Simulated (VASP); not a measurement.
# MoHS2 in VASP: notebook

Runs on MoHS2. Level: PBE+D3(BJ). Tasks: single point.

Program: VASP 6.6.1. These are calculated values, not measurements. Logs are shortened: lines on timing, memory, paths and dates and some standing lists are left out, and cuts for length are marked.

## Step 1: The cell of the first run

The cell holds a slab with vacuum, 4 atoms: a = 3.135 Å, b = 3.135 Å, c = 18.719 Å, α = 90.00°, β = 90.00°, γ = 120.00°.

## Step 2: Single point, PBE+D3(BJ), collinear spin, ferromagnetic start

INCAR reads:

```
ALGO     = Normal         # electronic algorithm
DIPOL    = 0.5 0.5 0.339
EDIFF    = 1E-6           # SCF threshold, eV
ENCUT    = 400            # plane-wave cutoff, eV
GGA      = PE             # functional
GGA_COMPAT= False        
IDIPOL   = 3            
ISIF     = 2              # what is computed and relaxed
ISMEAR   = 0              # smearing method
ISPIN    = 2              # spin polarisation
IVDW     = 12             # dispersion correction
LASPH    = True           # aspherical terms in the spheres
LCHARG   = False          # write CHGCAR
LDIPOL   = True         
LMAXMIX  = 4              # l up to which the mixer works
LORBIT   = 11             # projections on sites
LREAL    = False          # projectors in reciprocal space
LWAVE    = False          # write WAVECAR
MAGMOM   = 0 0 0 1        # initial moments
NBANDS   = 26             # bands
NELM     = 200            # most SCF steps
NELMDL   = -8           
PREC     = Accurate       # precision mode
SIGMA    = 0.1            # smearing width, eV
```

KPOINTS reads:

```
k-points
0
Gamma
  9 9 1
```

POSCAR reads:

```
MoHS2
1.0
    3.1346592530      0.0000000000      0.0000000000
   -1.5673296265      2.7146945453      0.0000000000
    0.0000000000      0.0000000000     18.7187883246
S Mo H
2 1 1
Direct
    0.0000000000      0.0000000000      0.2136890450
    0.3333333333      0.6666666667      0.3847465323
    0.6666666667      0.3333333333      0.2996665203
    0.3333333333      0.6666666667      0.4588280067
```

Potentials or basis: VASP PAW PBE potentials, release 64 (S, Mo_sv, H).

Launch:

```bash
cat potpaw_PBE.64/S/POTCAR potpaw_PBE.64/Mo_sv/POTCAR potpaw_PBE.64/H/POTCAR > POTCAR
mpirun -np 1 vasp_std > vasp.out
```

OUTCAR:

```text
EDIFF = 1E-6
   ENCUT = 400
   GGA = PE
   ISIF = 2
   ISMEAR = 0
   ISPIN = 2
   IVDW = 12
   LASPH = True
   LORBIT = 11
   LREAL = False
   NELM = 200
   NELMDL = -8
   PREC = Accurate
 IVDW          = 12

 ion  position               nearest neighbor table
   1  0.000  0.000  0.214-   3 2.42   3 2.42   3 2.42
   2  0.333  0.667  0.385-   4 1.39   3 2.41   3 2.41   3 2.41
   3  0.667  0.333  0.300-   2 2.41   2 2.41   2 2.41   1 2.42   1 2.42   1 2.42
   4  0.333  0.667  0.459-   2 1.39

  LATTYP: Found a hexagonal cell.
 ALAT       =     3.1346592530
 C/A-ratio  =     5.9715544223

  Lattice vectors:

 A1 = (   3.1346592530,   0.0000000000,   0.0000000000)
 A2 = (  -1.5673296265,   2.7146945453,   0.0000000000)
 A3 = (   0.0000000000,   0.0000000000,  18.7187883246)

Analysis of symmetry for initial positions (statically):
=====================================================================
 Subroutine PRICEL returns:
 Original cell was already a primitive cell.

 Routine SETGRP: Setting up the symmetry group for a
 hexagonal supercell.

 Subroutine GETGRP returns: Found  6 space group operations
 (whereof  6 operations were pure point group operations)
 out of a pool of 24 trial point group operations.

The static configuration has the point symmetry C_3v.

Analysis of symmetry for dynamics (positions and initial velocities):
=====================================================================
 Subroutine PRICEL returns:
 Original cell was already a primitive cell.

 Routine SETGRP: Setting up the symmetry group for a
 hexagonal supercell.

 Subroutine GETGRP returns: Found  6 space group operations
 (whereof  6 operations were pure point group operations)
 out of a pool of 24 trial point group operations.

The dynamic configuration has the point symmetry C_3v.

Analysis of structural, dynamic, and magnetic symmetry:
=====================================================================
 Subroutine PRICEL returns:
 Original cell was already a primitive cell.

 Routine SETGRP: Setting up the symmetry group for a
 hexagonal supercell.

 Subroutine GETGRP returns: Found  6 space group operations
 (whereof  6 operations were pure point group operations)
 out of a pool of 24 trial point group operations.

The overall configuration has the point symmetry C_3v.

 Subroutine INISYM returns: Found  6 space group operations
 (whereof  6 operations are pure point group operations),
 and found     1 'primitive' translations

----------------------------------------------------------------------------------------

                                     Primitive cell

  volume of cell :     159.2902

  direct lattice vectors                    reciprocal lattice vectors
     3.134659253  0.000000000  0.000000000     0.319013940  0.184182784  0.000000000
    -1.567329627  2.714694545  0.000000000     0.000000000  0.368365569  0.000000000
     0.000000000  0.000000000 18.718788325     0.000000000  0.000000000  0.053422261

  length of vectors
     3.134659253  3.134659253 18.718788325     0.368365569  0.368365569  0.053422261

  position of ions in fractional coordinates (direct lattice)
     0.000000000  0.000000000  0.213689045
     0.333333333  0.666666667  0.384746532
     0.666666667  0.333333333  0.299666520
     0.333333333  0.666666667  0.458828007

  ion indices of the primitive-cell ions
   primitive index   ion index
                 1           1
                 2           2
                 3           3
                 4           4

----------------------------------------------------------------------------------------

 KPOINTS: k-points

Automatic generation of k-mesh.
 Grid dimensions read from file:
[... 25 lines left out ...]
  0.333333 -0.000000  0.000000      6.000000
  0.444444 -0.000000  0.000000      6.000000
  0.111111  0.111111  0.000000      6.000000
  0.222222  0.111111  0.000000     12.000000
  0.333333  0.111111  0.000000     12.000000
  0.444444  0.111111  0.000000      6.000000
  0.222222  0.222222  0.000000      6.000000
  0.333333  0.222222  0.000000     12.000000
  0.333333  0.333333  0.000000      2.000000
   k-points           NKPTS =     12   k-points in BZ     NKDIM =     12   number of bands    NBANDS=     26
   number of dos      NEDOS =    301   number of ions     NIONS =      4
   total plane-waves  NPLWV =  50400
   dimension x,y,z NGX =    20 NGY =   20 NGZ =  126
   dimension x,y,z NGXF=    40 NGYF=   40 NGZF=  252
   ions per type =               2   1   1
   NGX,Y,Z   is equivalent  to a cutoff of  10.61, 10.61, 11.19 a.u.
   NGXF,Y,Z  is equivalent  to a cutoff of  21.21, 21.21, 22.38 a.u.
 SYSTEM =  unknown system
   PREC   = accura    normal or accurate (medium, high low for compatibility)
   ISTART =      0    job   : 0-new  1-cont  2-samecut
   ICHARG =      2    charge: 1-file 2-atom 10-const
   ISPIN  =      2    spin polarized calculation?
   LNONCOLLINEAR =      F non collinear calculations
   LSORBIT =      F    spin-orbit coupling
   LASPH  =      T    aspherical Exc in radial PAW
   ENCUT  =  400.0 eV  29.40 Ry    5.42 a.u.   5.11  5.11 30.53*2*pi/ulx,y,z
   NELM   =    200;   NELMIN=  2; NELMDL= -8     # of ELM steps
   EDIFF  = 0.1E-05   stopping-criterion for ELM
   LREAL  =      F    real-space projection
   EDIFFG = 0.1E-04   stopping-criterion for IOM
   NSW    =      0    number of steps for IOM
   IBRION =     -1    ionic relax: 0-MD 1-quasi-New 2-CG
   NFREE  =      0    steps in history (QN), initial steepest desc. (CG)
   ISIF   =      2    stress and relaxation
   ISYM   =      2    0-nonsym 1-usesym 2-fastsym
   POTIM  = 0.5000    time-step for ionic-motion
   TEBEG  =    0.0;   TEEND  =   0.0 temperature during run
   PSTRESS=    0.0 pullay stress
   NELECT =      27.0000    total number of electrons
   NUPDOWN=      -1.0000    fix difference up-down
   EMIN   =  10.00;   EMAX   =-10.00  energy-range for DOS
   EFERMI =   0.00;   METHOD = LEGACY
   ISMEAR =     0;   SIGMA  =   0.10  broadening in eV -4-tet -1-fermi 0-gaus
   EFERMI_NEDOS =   21; number of points for ismear=-14 and -15
   IALGO  =     38    algorithm
   IMIX   =      4    mixing-type and parameters
     AMIX     =   0.40;   BMIX     =  1.00
     AMIX_MAG =   1.60;   BMIX_MAG =  1.00
  volume/ion in A,a.u.               =      39.82       268.74
  Fermi-wavevector in a.u.,A,eV,Ry     =   0.906010  1.712111 11.168402  0.820854
  Thomas-Fermi vector in A             =   2.029647
   LORBIT       =     11    0 simple, 1 ext, 2 COOP (PROOUT), +10 PAW based schemes
   GGA     = PE    functional components
   LHFCALC =     F    Hartree Fock is set to
   AEXX    =    0.0000 exact exchange contribution
   IVDW    =    12    specifies the selected vdW correction
   LEPSILON=     F    determine dielectric tensor
   LRPA    =     F    only Hartree local field effects (RPA)
 spin polarized calculation
 Gauss-broadening in eV      SIGMA  =   0.10
  energy-cutoff  :      400.00
  volume of cell :      159.29
 maximum number of plane-waves:      2921
   NGX = 11   NGY = 11   NGZ = 61

 dipolmoment           0.000000      0.000000      0.000012 electrons x Angstroem

 number of electron      27.0000000 magnetization       0.0000285

 number of electron      27.0000000 magnetization      -0.0000229

 dipolmoment           0.000000      0.000000     -0.123130 electrons x Angstroem

 Free energy of the ion-electron system (eV)
  ---------------------------------------------------
  ext. energy  EPLUGINS =         0.00000000
  ---------------------------------------------------
  free energy    TOTEN  =       -23.23797032 eV

  energy without entropy =      -23.22712029  energy(sigma->0) =      -23.23254531

 E-fermi :   0.2867     XC(G=0):  -4.4557

 val. band max:        0.2095233889   @ k =   0.1111   0.1111   0.0000
 cond. band min:       0.2944207543   @ k =   0.3333   0.3333   0.0000
 fundamental gap:      0.0848973654
 Fermi energy:         0.2867406801

 spin component 1

 k-point     1 :       0.0000    0.0000    0.0000
  band No.  band energies     occupation
      1     -61.4486      1.00000
      2     -35.6416      1.00000
      3     -35.3670      1.00000
      4     -35.3670      1.00000
      5     -15.9497      1.00000
      6     -13.8382      1.00000
[... 325 lines left out ...]
     24       9.4857      0.00000
     25       9.7228      0.00000
 Fermi energy:         0.2867406801

 spin component 2

 k-point     1 :       0.0000    0.0000    0.0000
  band No.  band energies     occupation
      1     -61.4486      1.00000
      2     -35.6416      1.00000
      3     -35.3670      1.00000
      4     -35.3670      1.00000
      5     -15.9497      1.00000
      6     -13.8382      1.00000
[... 325 lines left out ...]
     24       9.4847      0.00000
     25       9.7218      0.00000
 [bands above 25 left out]

------------------------ aborting loop because EDIFF is reached ----------------------------------------

 vacuum level on the upper side and lower side of the slab       (xc-potential included)        -1.267         1.265

 Edisp (eV)   -1.05348

 E8    (eV) :    -0.4435

  FORCE on cell =-STRESS in cart. coord.  units (eV):
  Direction    XX          YY          ZZ          XY          YZ          ZX
  --------------------------------------------------------------------------------------
  -------------------------------------------------------------------------------------
  Total       1.85331     1.85331    -0.16418    -0.00000     0.00000    -0.00000
  in kB      18.64100    18.64100    -1.65141    -0.00000     0.00000    -0.00000
  external pressure =       11.88 kB  Pullay stress =        0.00 kB

 VOLUME and BASIS-vectors are now :
 -----------------------------------------------------------------------------
  energy-cutoff  :      400.00
  volume of cell :      159.29
      direct lattice vectors                 reciprocal lattice vectors
     3.134659253  0.000000000  0.000000000     0.319013940  0.184182784  0.000000000
    -1.567329627  2.714694545  0.000000000     0.000000000  0.368365569  0.000000000
     0.000000000  0.000000000 18.718788325     0.000000000  0.000000000  0.053422261

 POSITION                                       TOTAL-FORCE (eV/Angst)
 -----------------------------------------------------------------------------------
      0.00000      0.00000      4.00000         0.000000     -0.000000     -0.015558
     -0.00000      1.80980      7.20199        -0.000000     -0.000000      0.045541
      1.56733      0.90490      5.60939         0.000000      0.000000     -0.001263
     -0.00000      1.80980      8.58870        -0.000000      0.000000     -0.028720
 -----------------------------------------------------------------------------------
    total drift:                               -0.000000      0.000001     -0.000243

  FREE ENERGIE OF THE ION-ELECTRON SYSTEM (eV)
  ---------------------------------------------------
  free  energy   TOTEN  =       -24.2914532669 eV

  energy  without entropy=      -24.2806032362  energy(sigma->0) =      -24.28602825

 vacuum level on the upper side and lower side of the slab         2.991         5.607

 total charge

# of ion       s       p       d       tot
------------------------------------------
    1        1.366   2.326   0.000   3.692
    2        1.325   2.450   0.000   3.774
    3        2.276   6.197   3.993  12.465
    4        0.539   0.031   0.000   0.570
--------------------------------------------------
tot          5.505  11.004   3.993  20.502

 magnetization (x)

# of ion       s       p       d       tot
------------------------------------------
    1        0.000   0.000   0.000   0.000
    2       -0.000  -0.000   0.000  -0.000
    3       -0.000  -0.000  -0.000  -0.000
    4       -0.000   0.000   0.000  -0.000
--------------------------------------------------
tot         -0.000  -0.000  -0.000  -0.000
```

Wall time 80 s (1 thread of Intel Xeon 6975P-C (Granite Rapids), shared host); peak memory 0.28 GiB.

What came out:

- Free energy: -24.2915 eV
- Largest force: 0.046 eV/Å
- Net moment: 0.00 μB per cell
- Valence electrons inside the program's atomic spheres: S 3.69, 3.77; Mo 12.46; H 0.57
- Dispersion energy per atom: -0.263 eV

Forces on the atoms (eV/Å):
```
S    0.000  0.000 -0.016
S    0.000  0.000  0.046
Mo   0.000  0.000 -0.001
H    0.000  0.000 -0.029
```

## Step 3: Single point, PBE+D3(BJ), collinear spin, ferromagnetic start

INCAR reads:

```
SYSTEM = MoHS2
ALGO = Normal
DIPOL = 0.5 0.5 0.328
EDIFF = 1E-6
ENCUT = 400
GGA = PE
GGA_COMPAT = .False.
IDIPOL = 3
ISIF = 2
ISMEAR = 0
ISPIN = 2
IVDW = 12
LASPH = .True.
LCHARG = .False.
LDIPOL = .True.
LMAXMIX = 4
LORBIT = 11
LREAL = .False.
LWAVE = .False.
MAGMOM = 0 0 0 1
NBANDS = 26
NELM = 200
NELMDL = -8
PREC = Accurate
SIGMA = 0.1
```

KPOINTS reads:

```
k-points
0
Gamma
  9 9 1
  0 0 0
```

POSCAR reads:

```
MoHS2
1.0
    3.1346592530      0.0000000000      0.0000000000
   -1.5673296265      2.7146945453      0.0000000000
    0.0000000000      0.0000000000     18.7187883246
S Mo H
2 1 1
Direct
    0.0000000000      0.0000000000      0.2136890450
    0.3333333333      0.6666666667      0.3964039904
    0.6666666667      0.3333333333      0.2996665203
    0.6666666667      1.3333333333      0.4007011094
```

Potentials or basis: VASP PAW PBE potentials, release 64 (S, Mo_sv, H).

Launch:

```bash
cat potpaw_PBE.64/S/POTCAR potpaw_PBE.64/Mo_sv/POTCAR potpaw_PBE.64/H/POTCAR > POTCAR
mpirun -np 1 vasp_std > vasp.out
```

OUTCAR:

```text
SYSTEM = MoHS2
   EDIFF = 1E-6
   ENCUT = 400
   GGA = PE
   ISIF = 2
   ISMEAR = 0
   ISPIN = 2
   IVDW = 12
   LASPH = .True.
   LORBIT = 11
   LREAL = .False.
   NELM = 200
   NELMDL = -8
   PREC = Accurate
 IVDW          = 12

 ion  position               nearest neighbor table
   1  0.000  0.000  0.214-   3 2.42   3 2.42   3 2.42
   2  0.333  0.667  0.396-   4 1.81   4 1.81   4 1.81   3 2.56   3 2.56   3 2.56
   3  0.667  0.333  0.300-   4 1.89   1 2.42   1 2.42   1 2.42   2 2.56   2 2.56   2 2.56
   4  0.667  0.333  0.401-   2 1.81   2 1.81   2 1.81   3 1.89

  LATTYP: Found a hexagonal cell.
 ALAT       =     3.1346592530
 C/A-ratio  =     5.9715544223

  Lattice vectors:

 A1 = (   3.1346592530,   0.0000000000,   0.0000000000)
 A2 = (  -1.5673296265,   2.7146945453,   0.0000000000)
[... 871 lines left out ...]

 vacuum level on the upper side and lower side of the slab       (xc-potential included)        -0.434         0.430

 Edisp (eV)   -1.06278

 E8    (eV) :    -0.4439

  FORCE on cell =-STRESS in cart. coord.  units (eV):
  Direction    XX          YY          ZZ          XY          YZ          ZX
  --------------------------------------------------------------------------------------
  -------------------------------------------------------------------------------------
  Total       0.59792     0.59792    -0.85224     0.00000     0.00000     0.00000
  in kB       6.01398     6.01398    -8.57202     0.00000     0.00000     0.00000
  external pressure =        1.15 kB  Pullay stress =        0.00 kB

 VOLUME and BASIS-vectors are now :
 -----------------------------------------------------------------------------
  energy-cutoff  :      400.00
  volume of cell :      159.29
      direct lattice vectors                 reciprocal lattice vectors
     3.134659253  0.000000000  0.000000000     0.319013940  0.184182784  0.000000000
    -1.567329627  2.714694545  0.000000000     0.000000000  0.368365569  0.000000000
     0.000000000  0.000000000 18.718788325     0.000000000  0.000000000  0.053422261

 POSITION                                       TOTAL-FORCE (eV/Angst)
 -----------------------------------------------------------------------------------
      0.00000      0.00000      4.00000        -0.000000      0.000000      0.439688
     -0.00000      1.80980      7.42020        -0.000000      0.000000      0.008360
      1.56733      0.90490      5.60939         0.000000     -0.000000     -0.457343
      1.56733      0.90490      7.50064        -0.000000      0.000000      0.009295
 -----------------------------------------------------------------------------------
    total drift:                               -0.000001      0.000001     -0.000304

  FREE ENERGIE OF THE ION-ELECTRON SYSTEM (eV)
  ---------------------------------------------------
  free  energy   TOTEN  =       -23.9073926081 eV

  energy  without entropy=      -23.9029358277  energy(sigma->0) =      -23.90516422

 vacuum level on the upper side and lower side of the slab         4.000         4.890

 total charge

# of ion       s       p       d       tot
------------------------------------------
    1        1.365   2.326   0.000   3.691
    2        1.363   2.343   0.000   3.706
    3        2.269   6.182   3.949  12.400
    4        0.441   0.041   0.000   0.482
--------------------------------------------------
tot          5.438  10.891   3.949  20.279

 magnetization (x)

# of ion       s       p       d       tot
------------------------------------------
    1       -0.000  -0.000   0.000  -0.000
    2       -0.000  -0.000   0.000  -0.000
    3        0.000  -0.000  -0.000  -0.000
    4        0.000   0.000   0.000   0.000
--------------------------------------------------
tot          0.000  -0.000  -0.000  -0.000
```

OSZICAR:

```text
N       E                     dE             d eps       ncg     rms          rms(c)
DAV:   1     0.127654053346E+03    0.12765E+03   -0.12513E+04  1568   0.686E+02
DAV:   2    -0.146756140187E+02   -0.14233E+03   -0.13707E+03  1608   0.189E+02
DAV:   3    -0.229464490786E+02   -0.82708E+01   -0.81248E+01  1556   0.393E+01
[... 21 lines left out ...]
DAV:  25    -0.228446025654E+02   -0.30233E-04   -0.22422E-06  1196   0.409E-03    0.829E-04
DAV:  26    -0.228446085819E+02   -0.60165E-05   -0.33019E-07  1156   0.180E-03    0.626E-04
DAV:  27    -0.228446113796E+02   -0.27976E-05   -0.13516E-07  1064   0.117E-03    0.373E-04
DAV:  28    -0.228446129311E+02   -0.15515E-05   -0.14814E-07  1092   0.103E-03    0.204E-04
DAV:  29    -0.228446132565E+02   -0.32543E-06   -0.10593E-08  1036   0.436E-04
   1 F= -.23907393E+02 E0= -.23905164E+02  d E =-.445678E-02  mag=     0.0000
```

It took 59 s on 1 thread of Intel Xeon 6975P-C (Granite Rapids), shared host; peak memory 0.28 GiB.

What came out:

- Free energy: -23.9074 eV
- Largest force: 0.457 eV/Å
- Net moment: 0.00 μB per cell
- Valence electrons inside the program's atomic spheres: S 3.69, 3.71; Mo 12.40; H 0.48
- Dispersion energy per atom: -0.266 eV

Forces on the atoms (eV/Å):
```
S    0.000  0.000  0.440
S    0.000  0.000  0.008
Mo   0.000  0.000 -0.457
H    0.000  0.000  0.009
```
